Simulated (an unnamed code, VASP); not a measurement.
# Cross-check of SnS2 between VASP and the unnamed code

Aim: how closely do two programs agree when they are given the same cell, functional and k mesh? The structure shown comes from an earlier run, which isn't shown and may have moved the atoms alone.

Program: the unnamed code. Level of theory: plane waves, with VASP 6.6.1 beside it; LDA. Results are calculated unless marked as measured.

**1. Set-up**

The structure is trigonal, space group P-3m1 (No. 164). The conventional cell has a = 3.635 Å, b = 3.635 Å, c = 5.676 Å, α = 90.00°, β = 90.00°, γ = 120.00°. Sn has 6 S at 2.56 Å nearest. Nearest to S lie 3 Sn at 2.56 Å. Farther neighbours and most contacts between anions are not listed.

**2. The unnamed code: elastic constants, LDA, pair 1**

The unnamed code runs on its default PAW (the set named soft_2) files.

Elastic constants are differences of stresses under small strains, so they test the stress and the mesh.

Contents of input.yaml:

```yaml
crystal:
  lattice:
    - [3.6353346866, 0.0, 0.0]
    - [-1.8176673433, 3.1482921898, 0.0]
    - [0.0, 0.0, 5.6757610736]
  atoms:
    - { symbol: Sn, position: [0.0, 0.0, 0.0] }
    - { symbol: S, position: [0.3333333333, 0.6666666667, 0.2580768614] }
    - { symbol: S, position: [0.6666666667, 0.3333333333, 0.7419231386] }
kpoints:
  mp_grid: { grid: [6, 6, 2] }
hamiltonian:
  xc: lda
scf:
  occupations: { method: gaussian, width: 0.02 }
output:
  forces: true
  stress: true
  eigenvalues: true
elastic:
  mode: relaxed_ion
  stencil: two_point
```

On the command line:

```sh
> dft run input.yaml --threads 4 --pin off --max-ram 8192MiB --backend cpu --events-out ev --progress --plain --runs-dir out
```

Numbers of over 12 decimals in the logs are rounded to 6 here.

What it wrote:

```text
Engine: dft, aarch64-unknown-linux-gnu
Pseudopotentials: kind: paw
Pseudopotential: Sn, paw, valence charge 14, recommended cutoff 420 eV (normal), Sn.paw
Pseudopotential: S, paw, valence charge 6, recommended cutoff 420 eV (normal), S.paw
Functional definition: SPW92
  exchange = slater_x
  correlation = pw_c
Crystal: 3 atoms, lattice volume = 64.960 Å³
Basis set: ecut = 420 eV, 1243 PW (Γ)
Bands: 17, of which v1, the nominal top of the filled ones, is band 13 counted from 1 (12 counted from 0)
Symmetry: 12 space group operations
Space group: P-3m1 (ITA 164), of the structure as read, at distance tolerance 4.0e-5 Å
k-points: 14 of 72
Non-local potential: Sn, projectors of the file, l = 0: 2, l = 1: 2, l = 2: 2, l = 3: 2
Non-local potential: S, projectors of the file, l = 0: 2, l = 1: 2, l = 2: 2
PAW form: soft (Blöchl's): semilocal exchange-correlation on the pseudo side does not see the compensation charge
PAW frozen core: Sn, regenerated for the run's functional, and the local potential with it (the file was generated under x = pbe(κ = 0.804, μ = 0.219515), c = pbe(β = 0.066725))
PAW frozen core: S, regenerated for the run's functional, and the local potential with it (the file was generated under x = pbe(κ = 0.804, μ = 0.219515), c = pbe(β = 0.066725))
PAW one-centre angular grid: Sn, 590 points (default); XC on 64 Gauss nodes
PAW one-centre angular grid: S, 110 points (default); XC on 64 Gauss nodes
Initial density: superposition of atomic densities (neutral atoms: chi_scale 0, normalization atom), corrected by the library's trained network
Initial wavefunctions: pseudopotential atomic-orbital guess
Functional: x = slater, c = lda
SCF iter   1: F=—  HF=-7619.815533 eV  |F-HF|=—  |Δ(HF+E_count)|=         —  Δρ=7.66e-3  dr2=3.89e-2  ethr=1.77e-3  ⟨swp⟩=6.4  Hψ=1430  notcnv=0
preconditioner: auto → Resta (q_TF=auto, 2.342 Å⁻¹)  ε∞=3.2  [insulator: Δε(μ)=1.177 eV  Ē_g=15.961 eV  σ=0.020 eV  W_gap=1.00  n_scr=22 (ndim 8)  ℏωp=23.5 eV  f_vac=0.014  D(μ)=0.00/eV (n_scr^D=0)  ε∞_Penn≈3.2]
SCF iter   2: F=—  HF=-7619.803693 eV  |F-HF|=—  |Δ(HF+E_count)|=   1.18e-2  Δρ=3.50e-3  dr2=5.24e-3  ethr=1.50e-4  ⟨swp⟩=2.1  Hψ=407  notcnv=0
SCF iter   3: F=—  HF=-7619.802094 eV  |F-HF|=—  |Δ(HF+E_count)|=   1.60e-3  Δρ=7.07e-4  dr2=2.57e-4  ethr=2.01e-5  ⟨swp⟩=2.0  Hψ=473  notcnv=0
SCF iter   4: F=—  HF=-7619.802035 eV  |F-HF|=—  |Δ(HF+E_count)|=   5.95e-5  Δρ=2.05e-4  dr2=2.37e-5  ethr=9.90e-7  ⟨swp⟩=2.1  Hψ=361  notcnv=0
SCF iter   5: F=—  HF=-7619.802034 eV  |F-HF|=—  |Δ(HF+E_count)|=   1.96e-7  Δρ=3.77e-5  dr2=1.18e-6  ethr=9.13e-8  ⟨swp⟩=2.4  Hψ=403  notcnv=0
SCF iter   6: F=—  HF=-7619.802029 eV  |F-HF|=—  |Δ(HF+E_count)|=   5.47e-6  Δρ=1.05e-5  dr2=7.38e-8  ethr=4.53e-9  ⟨swp⟩=2.1  Hψ=419  notcnv=0
SCF iter   7: F=—  HF=-7619.802029 eV  |F-HF|=—  |Δ(HF+E_count)|=   2.45e-9  Δρ=2.47e-6  dr2=3.75e-9  ethr=2.84e-10  ⟨swp⟩=2.0  Hψ=420  notcnv=0
SCF iter   8: F=—  HF=-7619.802029 eV  |F-HF|=—  |Δ(HF+E_count)|=  8.11e-10  Δρ=3.37e-7  dr2=1.02e-10  ethr=1.44e-11  ⟨swp⟩=2.0  Hψ=420  notcnv=0
SCF iter   9: F=—  HF=-7619.802029 eV  |F-HF|=—  |Δ(HF+E_count)|=  1.36e-11  Δρ=8.32e-8  dr2=4.89e-12  ethr=3.92e-13 (applied; sched 1.00e-12)  ⟨swp⟩=2.0  Hψ=315  notcnv=0
SCF iter  10: F=—  HF=-7619.802029 eV  |F-HF|=—  |Δ(HF+E_count)|=  9.09e-13  Δρ=1.21e-8  dr2=1.18e-13  ethr=1.88e-14 (applied; sched 1.00e-12)  ⟨swp⟩=2.9  Hψ=460  notcnv=0
SCF iter  11: F=-7619.802029 eV  HF=-7619.802029 eV  |F-HF|=1.82e-12  |Δ(HF+E_count)|=  1.82e-12  Δρ=1.15e-9  dr2=7.44e-16  ethr=1.00e-12  ⟨swp⟩=4.1  Hψ=765  notcnv=0
SCF 1 converged in 11 iterations: F = -7619.802029 eV  dr2 = 7.44e-16
  greatest PAW one-centre occupation: 0.994 electrons in one spin orbital (limit 2), on the Sn atom at site 0 (counted from 0), in its partial waves of l = 2
relax step   1: F+E_penalty+E_count = -7619.80202898 eV  Δ(F+E_penalty+E_count) = +0.000e0 eV  max|allowed force component| = 8.716e-4 eV/Å  Δτ_max = 0.0000 Å  (11 SCF iters, accepted)
[...]
relax step   1: F+E_penalty+E_count = -7619.80197118 eV  Δ(F+E_penalty+E_count) = +0.000e0 eV  max|allowed force component| = 1.244e-2 eV/Å  Δτ_max = 0.0000 Å  (9 SCF iters, accepted)
[...]
relax step   2: F+E_penalty+E_count = -7619.80199920 eV  Δ(F+E_penalty+E_count) = -2.802e-5 eV  max|allowed force component| = 1.595e-4 eV/Å  Δτ_max = 0.0022 Å  (8 SCF iters, accepted)
[...]
relax step   3: F+E_penalty+E_count = -7619.80199921 eV  Δ(F+E_penalty+E_count) = -2.508e-9 eV  max|allowed force component| = 2.600e-7 eV/Å  Δτ_max = 0.0000 Å  (5 SCF iters, accepted)
iter 1 solved again at ethr=1.00e-12 eV; its pass at ethr=3.10e-3 eV (dr2=3.60e-14 eV) is discarded
SCF iter   1: F=—  HF=-7619.801999 eV  |F-HF|=—  |Δ(HF+E_count)|=         —  Δρ=4.25e-9  dr2=1.40e-14  ethr=1.00e-12  ⟨swp⟩=2.3  Hψ=2645  notcnv=0
SCF iter   2: F=-7619.801999 eV  HF=-7619.801999 eV  |F-HF|=9.09e-13  |Δ(HF+E_count)|=  4.55e-12  Δρ=2.30e-9  dr2=4.58e-15  ethr=1.00e-12  ⟨swp⟩=4.7  Hψ=1562  notcnv=0
SCF 30 converged in 2 iterations: F = -7619.801999 eV  dr2 = 4.58e-15
SCF converged after 8 iterations
Free energy (F): -7619.802029 eV
Harris-Foulkes:  -7619.802029 eV  (|F-HF|=0.00e0)
Internal energy: -7619.802029 eV  (E = F + TS)
E sigma→0 (E₀):  -7619.802029 eV
Fermi energy:    7.728747 eV
--- Per-component energies (eV) ---
  E_band       = -109.725974
  E_kinetic    = 403.347497
  E_local      = -1489.291047  (includes V_loc(G=0)·N_el)
  E_nonlocal   = 33.355545
  E_hartree    = 795.429323
  E_xc         = -570.083366
  E_vxc        = -272.737383  (∫ρ·V_xc dr)
  E_paw        = -5138.352753  (= ΣΔE_a)
  E_vpaw       = -375.259233  (= ΣTr[D̂ρ^β])
  E_aug_tail   = 0.000003  (compensation charges beyond the density's cutoff)
  E_ewald      = -1654.938524
  E_core_change = 0.731293  (= ΣΔE_core)
  E_smearing   = -0.000000  (= −TS)
  E_closure    = -0.000000  (closes the sum)
  Σ components = -7619.802029   (vs F -7619.802029, Δ=0.00e0)
--- Forces (eV/Å), atoms counted from 1 ---
  atom   1  Sn     0.00000000    -0.00000000     0.00000000
  atom   2  S      0.00000000    -0.00000000    -0.00000008
  atom   3  S      0.00000000     0.00000000     0.00000008
  max |Σ_I F_I| component: 3.70e-17 eV/Å
--- Stress (GPa, compression-positive) ---
        0.019104      -0.000000       0.000000
        0.000000       0.019104      -0.000000
        0.000000      -0.000000      -0.015536
  P = ⅓ Tr σ = 0.0076 GPa (0.076 kbar)
--- Band table (eV; the first three rows and the last of 14) ---
  k-point 0: bands = [... 9 lower, 6.2370, 6.4842, 6.4842, 7.1169, 8.6432, 10.3278, 12.2273, 12.2273]
  k-point 1: bands = [... 9 lower, 6.1066, 6.1066, 6.6964, 6.6964, 10.0126, 10.4406, 11.8550, 11.8550]
  k-point 2: bands = [... 9 lower, 5.4058, 5.4247, 6.7934, 7.0384, 9.7167, 11.1889, 12.2354, 12.6751]
  k-point 13: bands = [... 9 lower, 2.6019, 3.1033, 6.6914, 6.6914, 10.0090, 12.0483, 12.0483, 13.7587]
--- Elastic constants: 3 strain directions × 2 members + reference (group order 12) ---
  dense FFT box of the reference and of every strained cell: 25×25×40
  strains applied: 11, 33, 23; error gains: componentwise 1.00 (the most a stress slope's error grows in a printed constant), spectral 1.41 (1 for all six strains in a standard setting)
  reference relaxed by the batch: 3 steps; max|allowed force component| 8.72e-4 eV/Å at the deck's positions, 5.66e-8 at the last accepted step, 7.76e-8 by the solve of record
  largest displacement 7.7e-5 Å; the constants are those of the deck's cell at these positions:
  atoms:
    - { symbol: Sn, position: [0, 0, 0.0] }
    - { symbol: S, position: [0.333333, 0.666667, 0.258090] }
    - { symbol: S, position: [0.666667, 0.333333, 0.741910] }
  C = ∂σ_k/∂η_j (tension-positive GPa; Voigt order 11 22 33 23 13 12):
       134.881     37.778     18.311     -0.517     -0.000      0.000
        37.778    134.881     18.311      0.517     -0.000      0.000
        18.276     18.276     34.684     -0.000      0.000      0.000
        -0.519      0.519      0.000     12.486      0.000      0.000
         0.000     -0.000      0.000     -0.000     12.486     -0.519
        -0.000      0.000      0.000     -0.000     -0.517     48.551
  reference stress σ⁰ (GPa):     -0.019     -0.019      0.016      0.000     -0.000      0.000
  C* (energy form; C + prestress term) asymmetry max|C*_kj − C*_jk| = 2.195e-3 GPa — a small one proves nothing (zero by symmetry where the batch's group is 432, −43m or m−3m); a large one is finite-difference/SCF noise where every solve meets its electron count
  moduli (Voigt/Reuss/Hill, GPa): K = 50.35/31.50/40.93   G = 30.04/19.36/24.70   E = 61.69   ν = 0.249
  mechanically stable: yes (min eigenvalue of sym C = 12.48 GPa)
  strain η (Voigt 11):  stress-route row diagonal C_11 = 134.88 GPa, energy-path curvature d²(F+E_count+ΔE)/dδ²/Ω₀ = 134.85 GPa
         δ    σ_11 (GPa)             F (eV)   n_scf  n_hpsi   n_pw
    -2.000e-3      -0.2911       -7619.8018877       2    4706   1296   relax 4 steps, max|allowed force component| 4.18e-7 eV/Å
     2.000e-3       0.2484       -7619.8019191       2    4710   1296   relax 3 steps, max|allowed force component| 1.34e-7 eV/Å
  strain η (Voigt 33):  stress-route row diagonal C_33 = 34.68 GPa, energy-path curvature d²(F+E_count+ΔE)/dδ²/Ω₀ = 34.36 GPa
         δ    σ_33 (GPa)             F (eV)   n_scf  n_hpsi   n_pw
    -2.000e-3      -0.0552       -7619.8019924       2    2536   1296   relax 3 steps, max|allowed force component| 1.61e-7 eV/Å
     2.000e-3       0.0835       -7619.8019587       2    2525   1296   relax 3 steps, max|allowed force component| 2.23e-7 eV/Å
  strain η (Voigt 23):  stress-route row diagonal C_44 = 12.49 GPa, energy-path curvature d²(F+E_count+ΔE)/dδ²/Ω₀ = 12.42 GPa
         δ    σ_23 (GPa)             F (eV)   n_scf  n_hpsi   n_pw
    -2.000e-3      -0.0252       -7619.8019997       2    4700   1296   relax 4 steps, max|allowed force component| 2.21e-7 eV/Å
     2.000e-3       0.0248       -7619.8019992       2    4703   1296   relax 3 steps, max|allowed force component| 2.60e-7 eV/Å
```

Elapsed: 12 s, on 4 threads of Arm Neoverse V1, shared host; peak memory 0.36 GiB.

In the SCF lines HF is the Harris–Foulkes energy and dr2 the Hartree energy of the density residual, in eV; the loop may stop once dr2 is under the threshold and the program's other checks hold. Hψ counts applications of the Hamiltonian.

(Part 1 of 3 ends here.)

[Lines on the potential files, build, host, timing and source positions are cut from VASP's logs without a mark.]

[Logs are printed without paths, hosts, clocks, repeated set-up lines and the standing remarks that a program may print on its own settings, such as how far it seeks lower states.]

[Hosts, paths, dates, database ids (printed as entryN), source tags and the programs' standing remarks are cut or masked in the printed files.]

[VASP runs that did not converge can be left out without a line of their own.]
